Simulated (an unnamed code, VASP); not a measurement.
# Al36Ga12N47 (V_N hop (3.1 A)): VASP beside the unnamed code

Wanted: the spread between two codes on one cell, functional and k mesh. The cell is taken from a series of runs on this material, whose earlier steps may have relaxed, scaled, displaced or heated it; both programs get it as it stands.

Main program and level: unnamed code; plane waves, with VASP 6.6.1 beside it; r2SCAN.

### Step 1. Set-up

The cell holds 95 atoms: 36 Al, 12 Ga and 47 N. Its edges and angles: a = 10.087 Å, b = 9.390 Å, c = 10.836 Å, α = 90.0°, β = 90.0°, γ = 90.0°. It derives from Al3GaN4 (Al3GaN4 (Pm)). Nearest the centre at fractional (0.437, 0.500, 0.502): Al26 at 1.15 Å, N59 at 1.50 Å, Al10 at 2.07 Å, Al36 at 2.45 Å, Al30 at 2.45 Å, N72 at 2.63 Å, N81 at 2.64 Å, N64 at 2.66 Å.

### Step 2. The unnamed code: single point, r2SCAN

The unnamed code runs on its default PAW (the set named soft_2) files.

A single point takes one fixed geometry, so differences don't come from the geometry; what else differs is listed under the comparison.

input.yaml

```yaml
crystal:
  lattice:
    - [10.08692303, 0.0, 0.00025291]
    - [0.0, 9.39015873, 0.0]
    - [-0.00644803, 0.0, 10.83602103]
  atoms:
    - { symbol: Al, position: [0.24988579, 0.16839582, 0.08583005] }
    - { symbol: Al, position: [-0.00101773, 0.16533375, 0.41687101] }
    - { symbol: Al, position: [0.00053569, -6.199e-05, 0.16522956] }
    - { symbol: Ga, position: [0.24899251, 1.831e-05, 0.33161316] }
    - { symbol: "N", position: [0.05509554, -0.00078152, 0.33243127] }
    - { symbol: "N", position: [0.06101194, 0.16661227, 0.08299366] }
    - { symbol: "N", position: [0.31310982, 0.16246979, 0.42072072] }
    - { symbol: "N", position: [0.31193389, 0.00014891, 0.16228306] }
    - { symbol: Al, position: [0.24977377, 0.16569779, 0.58310077] }
    - { symbol: Al, position: [0.00044101, 0.16673186, 0.91707347] }
    - { symbol: Al, position: [0.00069308, -0.00024789, 0.66586499] }
    - { symbol: Ga, position: [0.24960332, 0.00014522, 0.83455326] }
    - { symbol: "N", position: [0.05550005, -0.00010292, 0.83326049] }
    - { symbol: "N", position: [0.06065698, 0.16616309, 0.58305956] }
    - { symbol: "N", position: [0.31216457, 0.16795588, 0.92116952] }
    - { symbol: "N", position: [0.31135386, -0.0003128, 0.66477862] }
    - { symbol: Al, position: [0.25011875, 0.49963485, 0.08590911] }
    - { symbol: Al, position: [0.00050879, 0.49843868, 0.41598559] }
    - { symbol: Al, position: [2.389e-05, 0.33269432, 0.16530448] }
    - { symbol: Ga, position: [0.24787909, 0.33803322, 0.34497522] }
    - { symbol: "N", position: [0.05123915, 0.33089503, 0.33215631] }
    - { symbol: "N", position: [0.06135445, 0.49929579, 0.08313067] }
    - { symbol: "N", position: [0.55862994, 0.50064073, 0.58152929] }
    - { symbol: "N", position: [0.30993352, 0.33476035, 0.1688155] }
    - { symbol: Al, position: [0.24917766, 0.49628527, 0.57767149] }
    - { symbol: Al, position: [0.00048246, 0.50001627, 0.91716726] }
    - { symbol: Al, position: [0.00030862, 0.33287943, 0.66496122] }
    - { symbol: Ga, position: [0.24946195, 0.33402491, 0.83305344] }
    - { symbol: "N", position: [0.05535905, 0.33344982, 0.8322135] }
    - { symbol: "N", position: [0.06110508, 0.49980799, 0.58198742] }
    - { symbol: "N", position: [0.31231105, 0.49984629, 0.92113004] }
    - { symbol: "N", position: [0.31183723, 0.33332643, 0.66207654] }
    - { symbol: Al, position: [0.25050117, 0.83260154, 0.08477469] }
    - { symbol: Al, position: [0.00362787, 0.83185244, 0.41704071] }
    - { symbol: Al, position: [0.00402222, 0.66597757, 0.16664487] }
    - { symbol: Ga, position: [0.26122382, 0.65912413, 0.34170012] }
    - { symbol: "N", position: [0.06154025, 0.66403171, 0.33433623] }
    - { symbol: "N", position: [0.06182438, 0.83302842, 0.08349233] }
    - { symbol: "N", position: [0.3134638, 0.83741868, 0.42071143] }
    - { symbol: "N", position: [0.31245735, 0.66600531, 0.16550708] }
    - { symbol: Al, position: [0.25044855, 0.83360908, 0.5833884] }
    - { symbol: Al, position: [0.00082995, 0.83296598, 0.917332] }
    - { symbol: Al, position: [0.00090121, 0.66669155, 0.66519816] }
    - { symbol: Ga, position: [0.24959849, 0.66544093, 0.8322704] }
    - { symbol: "N", position: [0.05562327, 0.66635086, 0.83250742] }
    - { symbol: "N", position: [0.06171221, 0.83328235, 0.58379136] }
    - { symbol: "N", position: [0.31244572, 0.83204792, 0.92029812] }
    - { symbol: "N", position: [0.31056207, 0.66364721, 0.66009419] }
    - { symbol: Al, position: [0.7494629, 0.16726212, 0.08332441] }
    - { symbol: Al, position: [0.49967204, 0.16763737, 0.4174606] }
    - { symbol: Al, position: [0.50071081, 0.00081416, 0.16545381] }
    - { symbol: Ga, position: [0.75043721, -0.00011811, 0.33241906] }
    - { symbol: "N", position: [0.55672137, 0.00200024, 0.33244549] }
    - { symbol: "N", position: [0.56043648, 0.16837281, 0.08389757] }
    - { symbol: "N", position: [0.81084113, 0.16708274, 0.41979892] }
    - { symbol: "N", position: [0.81163733, 0.00047432, 0.16228339] }
    - { symbol: Al, position: [0.74969437, 0.16660814, 0.58348988] }
    - { symbol: Al, position: [0.50006177, 0.1676277, 0.91750232] }
    - { symbol: Al, position: [0.50026684, 0.00052263, 0.6659226] }
    - { symbol: Ga, position: [0.7496276, 0.00020133, 0.83295866] }
    - { symbol: "N", position: [0.555406, 0.0007721, 0.83323682] }
    - { symbol: "N", position: [0.56110237, 0.16704383, 0.58351866] }
    - { symbol: "N", position: [0.81229878, 0.16721386, 0.91973904] }
    - { symbol: "N", position: [0.81167766, 0.00022543, 0.66303568] }
    - { symbol: Al, position: [0.7505181, 0.50062637, 0.08338837] }
    - { symbol: Al, position: [0.50241639, 0.50760363, 0.41509298] }
    - { symbol: Al, position: [0.49857506, 0.33494128, 0.16650311] }
    - { symbol: Ga, position: [0.74926204, 0.33431314, 0.33281722] }
    - { symbol: "N", position: [0.55243549, 0.33745286, 0.3343445] }
    - { symbol: "N", position: [0.56136216, 0.50082005, 0.08333774] }
    - { symbol: "N", position: [0.81214808, 0.5009796, 0.41941325] }
    - { symbol: "N", position: [0.81041791, 0.33375052, 0.16280053] }
    - { symbol: Al, position: [0.74978508, 0.50042261, 0.58251174] }
    - { symbol: Al, position: [0.50020178, 0.50051053, 0.91719481] }
    - { symbol: Al, position: [0.50023872, 0.33317188, 0.66522555] }
    - { symbol: Ga, position: [0.74956857, 0.33373296, 0.83270136] }
    - { symbol: "N", position: [0.55538218, 0.33410653, 0.83243418] }
    - { symbol: "N", position: [0.812429, 0.50036175, 0.91960713] }
    - { symbol: "N", position: [0.8109691, 0.3340646, 0.66234042] }
    - { symbol: Al, position: [0.75107413, 0.83341198, 0.08320217] }
    - { symbol: Al, position: [0.50060871, 0.83631831, 0.41722919] }
    - { symbol: Al, position: [0.50105807, 0.66801434, 0.16457665] }
    - { symbol: Ga, position: [0.75274992, 0.6684623, 0.33191527] }
    - { symbol: "N", position: [0.55894558, 0.67125595, 0.3310649] }
    - { symbol: "N", position: [0.56190168, 0.83421472, 0.08265454] }
    - { symbol: "N", position: [0.81515912, 0.83391193, 0.41988954] }
    - { symbol: "N", position: [0.81431129, 0.66696179, 0.16251306] }
    - { symbol: Al, position: [0.75092189, 0.83365735, 0.58307363] }
    - { symbol: Al, position: [0.50036097, 0.83366964, 0.91685985] }
    - { symbol: Al, position: [0.49936231, 0.66755744, 0.6646109] }
    - { symbol: Ga, position: [0.74950801, 0.66684367, 0.83243674] }
    - { symbol: "N", position: [0.55503225, 0.66690703, 0.83191979] }
    - { symbol: "N", position: [0.56180881, 0.83402416, 0.58325785] }
    - { symbol: "N", position: [0.81276486, 0.83333565, 0.91943995] }
    - { symbol: "N", position: [0.81146136, 0.66636985, 0.66242353] }
basis:
  ecutwfc: 500
  xc_grid: 2
hamiltonian:
  xc: r2scan
kpoints:
  mp_grid: { grid: [1, 1, 1], shift: [0.25, 0.25, 0.25] }
magnetization:
  spin_polarized: true
  initial_magnetization: 1
  spin_locking: { lock_magnetization: hard }
scf:
  occupations: { method: fixed }
  max_iter: 150
output:
  forces: true
  eigenvalues: true
checkpoint:
  write: "../q0_M1.end.r2scan.run"
  compress: false
  write_wavefunctions: false
  write_every: 100000
```

Launch:

```sh
$ dft run input.yaml --threads 32 --pin off --max-ram 84787MiB --backend cuda --events-out ev --progress --plain --runs-dir out --max-vram 78GiB
```

Numbers of over 12 decimals in the logs are rounded to 6 here.

The program printed:

```text
Warning: This run holds its total moment fixed (magnetization.spin_locking.lock_magnetization: hard) and mixes its density by anderson or broyden (scf.mixing.algorithm, typed or taken by auto). Slabs with a fixed moment have converged under broyden above another state at the same moment, at the default mixing steps and at smaller ones, and under scf.lower_state_search: standard, light or off a state that such a mixer [...]
Engine: dft, aarch64-unknown-linux-gnu
Pseudopotentials: kind: paw
Pseudopotential: Al, paw, valence charge 3, recommended cutoff 500 eV (meta_gga), Al.paw
Pseudopotential: Ga, paw, valence charge 13, recommended cutoff 500 eV (meta_gga), Ga.paw
Pseudopotential: N, paw, valence charge 5, recommended cutoff 500 eV (meta_gga), N.paw
Functional definition: r2SCAN
  parameter k0 = 0.174
  parameter k1 = 0.065
  parameter a1 = 4.9479
  exchange = r2scan_x(k0 = k0, k1 = k1, a1 = a1)
  correlation = r2scan_c
[...]
Crystal: 95 atoms, lattice volume = 1026.364 Å³
Basis set: ecut = 500 eV, 25977 PW (Γ), exchange–correlation on 150×144×160 points (8 copies of the dense FFT grid, shifted against one another)
Bands: 345, of which v1, the nominal top of the filled ones, is band 250 counted from 1 (249 counted from 0)
Symmetry: 1 space group operations
Space group: P1 (ITA 1), of the structure as read, at distance tolerance 1.0e-4 Å
Magnetic group: BNS 1.1 (UNI 1), of the structure as read, at distance tolerance 1.0e-4 Å
k-points: 1
Non-local potential: Al, projectors of the file, l = 0: 2, l = 1: 2, l = 2: 1
Non-local potential: Ga, projectors of the file, l = 0: 2, l = 1: 2, l = 2: 3, l = 3: 1
Non-local potential: N, projectors of the file, l = 0: 2, l = 1: 2, l = 2: 1
PAW form: soft (Blöchl's): semilocal exchange-correlation on the pseudo side does not see the compensation charge
PAW frozen core: Al, regenerated for the run's functional (the file was generated under x = pbe(κ = 0.804, μ = 0.219515), c = pbe(β = 0.066725))
PAW frozen core: Ga, regenerated for the run's functional (the file was generated under x = pbe(κ = 0.804, μ = 0.219515), c = pbe(β = 0.066725))
PAW frozen core: N, regenerated for the run's functional (the file was generated under x = pbe(κ = 0.804, μ = 0.219515), c = pbe(β = 0.066725))
PAW one-centre angular grid: Al, 302 points (default); XC on 160 Gauss nodes
PAW one-centre angular grid: Ga, 590 points (default); XC on 160 Gauss nodes
PAW one-centre angular grid: N, 302 points (default); XC on 160 Gauss nodes
Initial density: superposition of atomic densities (chi_scale 0.1, normalization cell, long waves kept (reshape's long-wave potential 0.28 eV rms))
Starting moments: Σ|m| = 1 μB on 95 of 95 sites
Initial wavefunctions: pseudopotential atomic-orbital guess
[...]
Functional: x = r2scan, c = r2scan; τ floored in thin density (d = 2e-4 eV/Å³)
SCF iter   1: F=—  HF=-83190.746919 eV  |F-HF|=—  |Δ(HF+E_count)|=         —  Δρ=6.37e-2 (↑6.30e-2 ↓6.37e-2)  dr2=1.82e2  dr2_τ=5.54e0  dr2_m=7.21e-2  M=1.000 μB ∫|m|=1.048 μB  β_m=1.20  ethr=3.10e-3  ⟨swp⟩=5.0  Hψ=2292  notcnv=0  defer=186
preconditioner: auto → Resta (q_TF=auto, 2.419 Å⁻¹)  ε∞=3.4  [insulator: Δε(μ)=1.077 eV  Ē_g=16.749 eV  n_scr=252 (ndim 8)  ℏωp=25.9 eV  f_vac=0.000  ε∞_Penn≈3.4]
spin=Collinear: Resta preconditioning applied to the charge; magnetization (m = ρ↑ − ρ↓) channel mixes plain (no charge-response kernel on spin).
SCF iter   2: F=—  HF=-83156.385390 eV  |F-HF|=—  |Δ(HF+E_count)|=    3.44e1  Δρ=3.52e-2 (↑3.52e-2 ↓3.50e-2)  dr2=5.39e1  dr2_τ=4.15e-1  dr2_m=2.31e-3  M=1.000 μB ∫|m|=1.183 μB  β_m=1.20  ethr=3.10e-3  ⟨swp⟩=3.0  Hψ=1302  notcnv=0  defer=186  κ⁻¹=1.0e0(r=1)
[...]
SCF 1 converged in 15 iterations: F = -83151.700209 eV  dr2 = 5.59e-9
[...]
SCF converged after 15 iterations
[...]
k-point 0 ↓: bands = ["-8.4899", "-8.1720", "-8.0952", "-8.0498", "-7.8346", "-7.8086", "-7.7245", "-7.6324", "-7.5661", "-7.5227", "-7.4919", "-7.4724", "-7.4237", "-7.4042", "-7.3872", "-7.2869", "-7.2629", "-7.2538", "-7.2153", "-7.1888", "-7.1664", "-7.1308", "-7.1114", "-7.0912", "-7.0646", "-7.0388", "-7.0215", "-7.0112", "-6.9856", "-6.9585", "-6.9081", "-6.8478", "-6.8285", "-6.8052", "-6.7501", "-6.6963",  [...]
```

Run time: 2.7 s. Hardware: 1 × NVIDIA GB200 (shared by up to 2 runs) with 32 threads of Arm Neoverse V2, shared host; peak memory 1.6 GiB.

### Step 3. VASP: single point, r2SCAN

The same cell, functional and mesh now go to VASP, with its own data sets.

Lines of VASP's logs that name or quote its potential files are left out.

INCAR

```
SYSTEM = Al36Ga12N47
PREC = Accurate
ENCUT = 580
EDIFF = 1E-06
NELM = 200
ISMEAR = 0
SIGMA = 0.01
LREAL = Auto
ALGO = Normal
METAGGA = R2SCAN
LASPH = .TRUE.
NBANDS = 320
ISPIN = 2
MAGMOM = 0 0 0 -0 0 0 -0 -0 0 0.01 0 0 0 0 0 -0 0 0 0 -0 0 0 0 -0 0 0.01 0 0 -0 0 -0 -0 -0 0 -0 -0 0.01 0 0.06 0 0.04 0 0 0 -0 0 0 0 0 0 0.06 0 0 0 0 0 0.05 -0 0 0 -0 0.01 0 0.01 -0 0 0.06 0.01 0 0 0 0.01 0 0 0 0 0 0 0 0 -0 0 -0 0 0 0 0 0.03 0 0 0 0 0 0 0
LORBIT = 11
LWAVE = .FALSE.
LCHARG = .FALSE.
ISIF = 2
ISYM = 0
NUPDOWN = 1
GGA_COMPAT = .FALSE.
LMIXTAU = .TRUE.
NCORE = 2
```

POSCAR

```
Al36Ga12N47
1.0
   10.0869230277      0.0000000000      0.0002529055
    0.0000000000      9.3901587298      0.0000000000
   -0.0064480299      0.0000000000     10.8360210313
Al Ga N
36 12 47
Direct
    0.2498857914      0.1683958153      0.0858300505
    0.9989822731      0.1653337544      0.4168710077
[... 1 atom line left out ...]
    0.2497737702      0.1656977861      0.5831007668
[... 2 atom lines left out ...]
    0.2501187459      0.4996348493      0.0859091054
    0.0005087873      0.4984386822      0.4159855887
[... 1 atom line left out ...]
    0.2491776627      0.4962852681      0.5776714870
[... 5 atom lines left out ...]
    0.2504485497      0.8336090753      0.5833883956
[... 3 atom lines left out ...]
    0.4996720379      0.1676373733      0.4174606034
[... 1 atom line left out ...]
    0.7496943672      0.1666081441      0.5834898805
[... 3 atom lines left out ...]
    0.5024163906      0.5076036313      0.4150929812
    0.4985750647      0.3349412833      0.1665031083
    0.7497850807      0.5004226105      0.5825117372
    0.5002017818      0.5005105295      0.9171948091
    0.5002387236      0.3331718765      0.6652255470
[... 1 atom line left out ...]
    0.5006087118      0.8363183067      0.4172291870
    0.5010580700      0.6680143358      0.1645766503
    0.7509218916      0.8336573451      0.5830736281
[... 1 atom line left out ...]
    0.4993623115      0.6675574383      0.6646109034
[... 2 atom lines left out ...]
    0.2478790943      0.3380332204      0.3449752163
    0.2494619523      0.3340249100      0.8330534437
    0.2612238204      0.6591241348      0.3417001216
    0.2495984913      0.6654409316      0.8322704030
[... 2 atom lines left out ...]
    0.7492620362      0.3343131368      0.3328172185
[... 1 atom line left out ...]
    0.7527499246      0.6684623022      0.3319152659
[... 3 atom lines left out ...]
    0.3131098247      0.1624697926      0.4207207247
[... 5 atom lines left out ...]
    0.0512391479      0.3308950284      0.3321563144
[... 1 atom line left out ...]
    0.5586299422      0.5006407300      0.5815292873
    0.3099335157      0.3347603491      0.1688154965
[... 1 atom line left out ...]
    0.0611050836      0.4998079875      0.5819874204
    0.3123110495      0.4998462939      0.9211300448
    0.3118372335      0.3333264291      0.6620765387
    0.0615402451      0.6640317073      0.3343362258
[... 1 atom line left out ...]
    0.3134638022      0.8374186782      0.4207114333
    0.3124573453      0.6660053078      0.1655070800
[... 1 atom line left out ...]
    0.0617122055      0.8332823521      0.5837913625
[... 1 atom line left out ...]
    0.3105620656      0.6636472148      0.6600941934
[... 2 atom lines left out ...]
    0.8108411302      0.1670827422      0.4197989229
[... 2 atom lines left out ...]
    0.5611023703      0.1670438256      0.5835186569
[... 2 atom lines left out ...]
    0.5524354924      0.3374528587      0.3343445019
    0.5613621578      0.5008200537      0.0833377421
    0.8121480766      0.5009795958      0.4194132458
[... 1 atom line left out ...]
    0.5553821776      0.3341065287      0.8324341836
[... 1 atom line left out ...]
    0.8109691012      0.3340646002      0.6623404233
    0.5589455788      0.6712559502      0.3310649024
[... 3 atom lines left out ...]
    0.5550322526      0.6669070309      0.8319197879
    0.5618088117      0.8340241600      0.5832578450
[... 1 atom line left out ...]
    0.8114613626      0.6663698493      0.6624235294
```

KPOINTS

```
Points of the shifted mesh
1
Reciprocal
 0.2500000000  0.2500000000  0.2500000000 1
```

PAW data sets: Al, Ga_d and N (PBE family, release 64).

Launch:

```sh
$ mpirun -np 8 vasp_std
```

The program printed:

```text
[banner, memory and clock lines left out]
running    8 mpi-ranks, on    1 nodes
[...]
|                                                                             |
|               ----> ADVICE to this user running VASP <----                  |
|                                                                             |
|     You enforced a specific xc type in the INCAR file but a different       |
|     [... a line on the potential file left out ...]
|     I HOPE YOU KNOW WHAT YOU ARE DOING!                                     |
|                                                                             |

 LDA part: xc-table for (None), standard interpolation
 POSCAR, INCAR and KPOINTS ok, starting setup
[...]
entering main loop
       N       E                     dE             d eps       ncg     rms          rms(c)
DAV:   1     0.743942100879E+04    0.74394E+04   -0.19923E+05  1280   0.219E+03
DAV:   2     0.119397737877E+04   -0.62454E+04   -0.58145E+04  1288   0.642E+02
DAV:   3    -0.894810199051E+03   -0.20888E+04   -0.19290E+04  1832   0.268E+02
DAV:   4    -0.114013587783E+04   -0.24533E+03   -0.24189E+03  1776   0.983E+01
[...]
DAV:  26    -0.940326486402E+03   -0.51276E-05   -0.13916E-05  1976   0.317E-02    0.306E-03
DAV:  27    -0.940326489210E+03   -0.28074E-05   -0.67784E-06  1072   0.174E-02    0.213E-03
DAV:  28    -0.940326488880E+03    0.33002E-06   -0.63438E-06  1040   0.955E-03
   1 F= -.94032649E+03 E0= -.94032649E+03  d E =-.619104E-12  mag=     1.0000
```

OUTCAR, selected parts (step 3):

```text
  FREE ENERGIE OF THE ION-ELECTRON SYSTEM (eV)
  ---------------------------------------------------
  free  energy   TOTEN  =      -940.3264888795 eV

  energy  without entropy=     -940.3264888795  energy(sigma->0) =     -940.32648888

 magnetization (x)
# of ion       s       p       d       tot
------------------------------------------
    1        0.000   0.000   0.000   0.001
    2       -0.000   0.000   0.000   0.000
    3        0.000   0.000   0.000   0.000
    4       -0.000  -0.001   0.000  -0.001
    5       -0.000  -0.000   0.000  -0.000
    6        0.000   0.000   0.000   0.000
    7       -0.000  -0.000   0.000  -0.000
    8       -0.000  -0.001   0.000  -0.001
    9        0.001   0.001   0.000   0.002
   10       -0.000   0.006   0.000   0.005
   11        0.000   0.000   0.000   0.000
   12        0.000  -0.000   0.000   0.000
   13        0.000   0.001   0.000   0.001
[...]
--------------------------------------------------
tot          0.210   0.371   0.016   0.597
```

The run ends at a pressure of -1.12 GPa, with forces up to 0.17 eV/Å.

### Step 4. Comparison

Known differences besides the potentials themselves: VASP starts from the moments at which the unnamed code ended; VASP keeps PBE cores, the unnamed code makes them for the functional; fixed occupations in the unnamed code, narrow Gaussian smearing in VASP; the cutoff is 500 eV in the unnamed code and 580 eV in VASP (PREC = Accurate, projectors in real space); site moments are counted in spheres of each program's own size. Total energies have different zeros and are not compared.

Both answers:

```csv
quantity,unnamed code,VASP,difference
"total moment, fixed by the input (μB)",1.00,1.00,0.00
moment on Ga39 (μB),0.06,0.17,-0.11
moment on Ga41 (μB),0.04,0.11,-0.08
moment on N51 (μB),0.06,0.06,0.00
moment on N67 (μB),0.06,0.06,0.00
```

Forces on 7 of the 95 atoms, those with the largest forces and the largest differences (eV/Å; atoms numbered as in POSCAR):

```csv
atom,"unnamed code x, y, z","VASP x, y, z"
N55,"0.039, 0.001, 0.062","0.091, 0.001, 0.141"
N63,"0.040, 0.000, 0.054","0.093, 0.000, 0.136"
N67,"0.038, 0.008, 0.068","0.084, 0.002, 0.141"
N75,"0.040, -0.006, 0.064","0.090, -0.007, 0.142"
N79,"0.035, -0.004, 0.062","0.088, -0.005, 0.140"
N86,"0.038, 0.001, 0.064","0.091, 0.000, 0.143"
N94,"0.037, -0.003, 0.065","0.088, -0.003, 0.142"
```

The forces differ by 29 meV/Å r.m.s., which is 54.9 % of the r.m.s. force of 0.052 eV/Å (both taken over all components). The two runs ended with unlike total or site moments, perhaps in different magnetic states; the other differences may follow from that, so they don't measure the programs' precision.

### Step 5. Summary of results

```json
{
 "difference in moment on Ga39 (single point, r2SCAN)": "-0.11 μB",
 "r.m.s. force difference (single point, r2SCAN)": "29 meV/Å"
}
```

What this shows: The r.m.s. force difference is 29 meV/Å (single point, r2SCAN), beyond the 12 meV/Å picked in this series as the mark of a large difference. The runs of the single point, r2SCAN pair ended with unlike moments, so it says little about numerical agreement. By the marks of this series, far apart in the single point, r2SCAN pair: the r.m.s. force difference, 29 meV/Å. What causes the difference of the single point, r2SCAN pair stays open here. How closely two codes agree says nothing of how well the functional describes the real material.

[Lines on the potential files, build, host, timing and source positions are cut from VASP's logs without a mark.]

[Logs are printed without paths, hosts, clocks, repeated set-up lines and the standing remarks that a program may print on its own settings, such as how far it seeks lower states.]

[Hosts, paths, dates, database ids (printed as entryN), source tags and the programs' standing remarks are cut or masked in the printed files.]

[VASP runs that did not converge can be left out without a line of their own.]
